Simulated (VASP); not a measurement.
# SnF4 (I4/mmm) in VASP: further runs, part 2 of 3

VASP 6.6.1. The steps go on from the part before.

**3. Electric field gradients, PBEsol**

INCAR

```
SYSTEM = SnF4
PREC = Accurate ; ENCUT = 520
EDIFF = 1E-8 ; ISMEAR = -1
SIGMA = 0.02 ; LREAL = .False.
LASPH = .True. ; NELM = 120
ALGO = Normal ; ISIF = 2
LWAVE = .False. ; LCHARG = .False.
GGA = PS ; LEFG = .True.
NBANDS = 29 ; GGA_COMPAT = .False.
```

KPOINTS

```
Automatic mesh
0
Gamma
  8 8 8
  0 0 0
```

POSCAR

```
SnF4
1.0
   -2.0250000000      2.0250000000      3.9650000000
    2.0250000000     -2.0250000000      3.9650000000
    2.0250000000      2.0250000000     -3.9650000000
Sn F
1 4
Direct
    0.0000000000      0.0000000000      0.0000000000
    0.2385150569      0.2385150569      0.0000000000
    0.7614849431      0.7614849431      0.0000000000
    0.5000000000      0.0000000000      0.5000000000
    0.0000000000      0.5000000000      0.5000000000
```

Potentials or basis: VASP PAW PBE potentials, release 64 (Sn_d, F).

The run is started by

```console
$ cat potpaw_PBE.64/Sn_d/POTCAR potpaw_PBE.64/F/POTCAR > POTCAR
$ mpirun -np 1 vasp_std > vasp.out
```

OUTCAR:

```text
SYSTEM = SnF4
   PREC = Accurate
   ENCUT = 520
   EDIFF = 1E-8
   ISMEAR = -1
   LREAL = .False.
   LASPH = .True.
   NELM = 120
   ISIF = 2
   GGA = PS

 ion  position               nearest neighbor table
   1  0.000  0.000  0.000-   2 1.89   3 1.89   4 2.02   5 2.02   5 2.02   4 2.02
   2  0.239  0.239  0.000-   1 1.89
   3  0.761  0.761  0.000-   1 1.89
   4  0.500  0.000  0.500-   1 2.02   1 2.02
   5  0.000  0.500  0.500-   1 2.02   1 2.02

  LATTYP: Found a body centered tetragonal cell.
 ALAT       =     4.0500000000
 C/A-ratio  =     1.9580246914

  Lattice vectors:

 A1 = (  -2.0250000000,   2.0250000000,   3.9650000000)
 A2 = (   2.0250000000,  -2.0250000000,   3.9650000000)
 A3 = (   2.0250000000,   2.0250000000,  -3.9650000000)

Analysis of symmetry for initial positions (statically):
=====================================================================
 Subroutine PRICEL returns:
 Original cell was already a primitive cell.

 Routine SETGRP: Setting up the symmetry group for a
 body centered tetragonal supercell.

 Subroutine GETGRP returns: Found 16 space group operations
 (whereof 16 operations were pure point group operations)
 out of a pool of 16 trial point group operations.

The static configuration has the point symmetry D_4h.

Analysis of symmetry for dynamics (positions and initial velocities):
=====================================================================
 Subroutine PRICEL returns:
 Original cell was already a primitive cell.

 Routine SETGRP: Setting up the symmetry group for a
 body centered tetragonal supercell.

 Subroutine GETGRP returns: Found 16 space group operations
 (whereof 16 operations were pure point group operations)
 out of a pool of 16 trial point group operations.

The dynamic configuration has the point symmetry D_4h.

 Subroutine INISYM returns: Found 16 space group operations
 (whereof 16 operations are pure point group operations),
 and found     1 'primitive' translations

----------------------------------------------------------------------------------------

                                     Primitive cell

  volume of cell :      65.0359

  direct lattice vectors                    reciprocal lattice vectors
    -2.025000000  2.025000000  3.965000000     0.000000000  0.246913580  0.126103405
     2.025000000 -2.025000000  3.965000000     0.246913580  0.000000000  0.126103405
     2.025000000  2.025000000 -3.965000000     0.246913580  0.246913580  0.000000000

  length of vectors
     4.891060723  4.891060723  4.891060723     0.277251483  0.277251483  0.349188534

  position of ions in fractional coordinates (direct lattice)
     0.000000000  0.000000000  0.000000000
     0.238515057  0.238515057  0.000000000
     0.761484943  0.761484943  0.000000000
     0.500000000  0.000000000  0.500000000
     0.000000000  0.500000000  0.500000000

  ion indices of the primitive-cell ions
   primitive index   ion index
                 1           1
[... 93 lines left out ...]
   IALGO  =     38    algorithm
   IMIX   =      4    mixing-type and parameters
     AMIX     =   0.40;   BMIX     =  1.00
     AMIX_MAG =   1.60;   BMIX_MAG =  1.00
  volume/ion in A,a.u.               =      13.01        87.78
  Fermi-wavevector in a.u.,A,eV,Ry     =   1.415056  2.674067 27.244067  2.002382
  Thomas-Fermi vector in A             =   2.536534
   LORBIT       =      0    0 simple, 1 ext, 2 COOP (PROOUT), +10 PAW based schemes
   GGA     = PS    functional components
   LHFCALC =     F    Hartree Fock is set to
   AEXX    =    0.0000 exact exchange contribution
   IVDW    =     0    specifies the selected vdW correction
   LEPSILON=     F    determine dielectric tensor
   LRPA    =     F    only Hartree local field effects (RPA)
 non-spin polarized calculation
  energy-cutoff  :      520.00
  volume of cell :       65.04
 maximum number of plane-waves:      1784
   NGX = 19   NGY = 19   NGZ = 19

 number of electron      42.0000016 magnetization

 Free energy of the ion-electron system (eV)
  ---------------------------------------------------
  ext. energy  EPLUGINS =         0.00000000
  ---------------------------------------------------
  free energy    TOTEN  =       -23.82194633 eV

  energy without entropy =      -23.82194633  energy(sigma->0) =      -23.82194633

 E-fermi :   0.4194     XC(G=0):  -9.9691

 val. band max:       -0.0295169363   @ k =   0.5000   0.5000   0.0000
 cond. band min:       3.2580524646   @ k =   0.0000   0.0000   0.0000
 fundamental gap:      3.2875694009
 Fermi energy:         0.4194055177

 k-point     1 :       0.0000    0.0000    0.0000
  band No.  band energies     occupation
      1     -22.3425      2.00000
      2     -22.2328      2.00000
      3     -21.4570      2.00000
      4     -19.8211      2.00000
      5     -19.1112      2.00000
      6     -18.9594      2.00000
[... 757 lines left out ...]
     28      15.8310      0.00000
     29      16.7599      0.00000

 [... further k-points ...]

------------------------ aborting loop because EDIFF is reached ----------------------------------------

  FORCE on cell =-STRESS in cart. coord.  units (eV):
  Direction    XX          YY          ZZ          XY          YZ          ZX
  --------------------------------------------------------------------------------------
  -------------------------------------------------------------------------------------
  Total        1.7620789      1.7620789      0.9682371      0.0000000      0.0000000      0.0000000
  in kB       43.4092918     43.4092918     23.8527832      0.0000000      0.0000000      0.0000000
  external PRESSURE =      36.8904556 kB  Pullay stress =       0.0000000 kB

 VOLUME and BASIS-vectors are now :
 -----------------------------------------------------------------------------
  energy-cutoff  :      520.00
  volume of cell :       65.04
      direct lattice vectors                 reciprocal lattice vectors
    -2.025000000  2.025000000  3.965000000     0.000000000  0.246913580  0.126103405
     2.025000000 -2.025000000  3.965000000     0.246913580  0.000000000  0.126103405
     2.025000000  2.025000000 -3.965000000     0.246913580  0.246913580  0.000000000

 POSITION                                       TOTAL-FORCE (eV/Angst)
 -----------------------------------------------------------------------------------
      0.00000      0.00000      0.00000         0.000000      0.000000      0.000000
      0.00000      0.00000      1.89142        -0.000000     -0.000000      0.218253
      0.00000      0.00000      6.03858         0.000000      0.000000     -0.218253
      0.00000      2.02500      0.00000         0.000000      0.000000      0.000000
      2.02500      0.00000      0.00000         0.000000      0.000000      0.000000
 -----------------------------------------------------------------------------------
    total drift:                               -0.000000     -0.000000     -0.000000

  FREE ENERGIE OF THE ION-ELECTRON SYSTEM (eV)
  ---------------------------------------------------
  free  energy   TOTEN  =       -23.8219463293 eV

  energy  without entropy=      -23.8219463293  energy(sigma->0) =      -23.82194633

 Electric field gradients (V/A^2)
---------------------------------------------------------------------
 ion       V_xx      V_yy      V_zz      V_xy      V_xz      V_yz
---------------------------------------------------------------------
   1     119.138   119.138  -238.276    -0.002    -0.000    -0.000
   2     -88.835   -88.835   177.670    -0.008    -0.007    -0.007
   3     -88.835   -88.835   177.670    -0.008    -0.007    -0.007
   4     -81.032   179.789   -98.758    -0.012    -0.009    -0.009
   5     179.789   -81.032   -98.758    -0.012    -0.009    -0.009
---------------------------------------------------------------------

 Electric field gradients after diagonalization (V/A^2)
 (convention: |V_zz| > |V_xx| > |V_yy|)
----------------------------------------------------------------------
 ion       V_xx      V_yy      V_zz     asymmetry (V_yy - V_xx)/ V_zz
----------------------------------------------------------------------
   1     119.140   119.136  -238.276       0.000
   2     -88.843   -88.827   177.670       0.000
   3     -88.843   -88.827   177.670       0.000
   4     -98.758   -81.032   179.789       0.099
   5     -98.758   -81.032   179.789       0.099
----------------------------------------------------------------------

           NMR quadrupolar parameters

 Cq : quadrupolar parameter    Cq=e*Q*V_zz/h
 eta: asymmetry parameters     (V_yy - V_xx)/ V_zz
 Q  : nuclear electric quadrupole moment in mb (millibarn)
----------------------------------------------------------------------
 ion       Cq(MHz)       eta       Q (mb)
----------------------------------------------------------------------
   1      -0.576       0.000       1.000
   2       0.430       0.000       1.000
   3       0.430       0.000       1.000
   4       0.435       0.099       1.000
   5       0.435       0.099       1.000
----------------------------------------------------------------------
```

OSZICAR:

```text
N       E                     dE             d eps       ncg     rms          rms(c)
DAV:   1     0.490749311534E+03    0.49075E+03   -0.22288E+04  3785   0.197E+03
DAV:   2     0.297275788481E+02   -0.46102E+03   -0.43832E+03  4022   0.586E+02
DAV:   3    -0.246090065635E+02   -0.54337E+02   -0.53955E+02  3759   0.166E+02
DAV:   4    -0.264273319569E+02   -0.18183E+01   -0.18162E+01  4229   0.335E+01
DAV:   5    -0.264696753247E+02   -0.42343E-01   -0.42341E-01  4043   0.507E+00    0.106E+01
DAV:   6    -0.239552095053E+02    0.25145E+01   -0.66212E+00  5001   0.364E+01    0.506E+00
DAV:   7    -0.238694839705E+02    0.85726E-01   -0.44328E-01  4317   0.544E+00    0.236E+00
DAV:   8    -0.238222324062E+02    0.47252E-01   -0.79478E-02  4848   0.334E+00    0.457E-01
DAV:   9    -0.238215133826E+02    0.71902E-03   -0.14523E-02  5376   0.147E+00    0.141E-01
DAV:  10    -0.238218520592E+02   -0.33868E-03   -0.28345E-03  4537   0.435E-01    0.699E-02
DAV:  11    -0.238219394943E+02   -0.87435E-04   -0.12592E-04  4174   0.948E-02    0.286E-02
DAV:  12    -0.238219460105E+02   -0.65162E-05   -0.23470E-05  4488   0.550E-02    0.117E-02
DAV:  13    -0.238219461968E+02   -0.18628E-06   -0.48376E-06  4296   0.256E-02    0.405E-03
DAV:  14    -0.238219462652E+02   -0.68399E-07   -0.10726E-06  4485   0.119E-02    0.120E-03
DAV:  15    -0.238219463319E+02   -0.66731E-07   -0.13203E-07  3752   0.571E-03    0.697E-04
DAV:  16    -0.238219463293E+02    0.26057E-08   -0.19793E-08  3685   0.132E-03
   1 F= -.23821946E+02 E0= -.23821946E+02  d E =-.218955E-11
```

stdout:

```text
POSCAR found type information on POSCAR SnF
 POSCAR found :  2 types and       5 ions
 scaLAPACK will be used
 -----------------------------------------------------------------------------
|                                                                             |
|                                                                             |
|     You enforced a specific xc type in the INCAR file but a different       |
|     I HOPE YOU KNOW WHAT YOU ARE DOING!                                     |
|                                                                             |
 -----------------------------------------------------------------------------

 LDA part: xc-table for (Slater+PW92), standard interpolation
 POSCAR, INCAR and KPOINTS ok, starting setup
 FFT: planning ... GRIDC
 FFT: planning ... GRID_SOFT
 FFT: planning ... GRID
 WAVECAR not read
 entering main loop
ion   1

ion   2

ion   3

ion   4

ion   5
```

Run time: 3.2 min. Hardware: 1 thread of Intel Xeon 8259CL, shared host; peak memory 0.26 GiB.

Results:

```yaml
Free_energy: -23.8219 eV
Pressure: 3.7 GPa
Largest_force: 0.218 eV/Å
Band_gap_on_the_k_mesh: 3.29 eV (least direct gap 3.52 eV)
Largest_electric_field_gradient_by_atom: Sn -238.3; F +177.7, +179.8 (each value once) V/Å²
```

Forces on the atoms (eV/Å):
```
Sn   0.000  0.000  0.000
F    0.000  0.000  0.218
F    0.000  0.000 -0.218
F    0.000  0.000  0.000
F    0.000  0.000  0.000
```

Stress tensor (GPa, compression positive):
```
4.34 0.00 0.00
0.00 4.34 0.00
0.00 0.00 2.39
```

Electric field gradients, principal values (V/Å²):
```csv
atom,least,middle,greatest (by size)
1 Sn,119.136,119.140,-238.276
2 F,-88.827,-88.843,177.670
3 F,-88.827,-88.843,177.670
4 F,-81.032,-98.758,179.789
5 F,-81.032,-98.758,179.789
```

Caveat: the cell stands under pressure; without QUAD_EFG the Cq values of the log hold for a quadrupole moment of 1 mb, not for the nuclei; the PAW data sets were made with another functional, which shifts forces and pressure a little; spin-orbit coupling is left out, which moves the levels of the heavy elements. A k mesh can miss the band edges.

(Continued in part 3 of 3.)
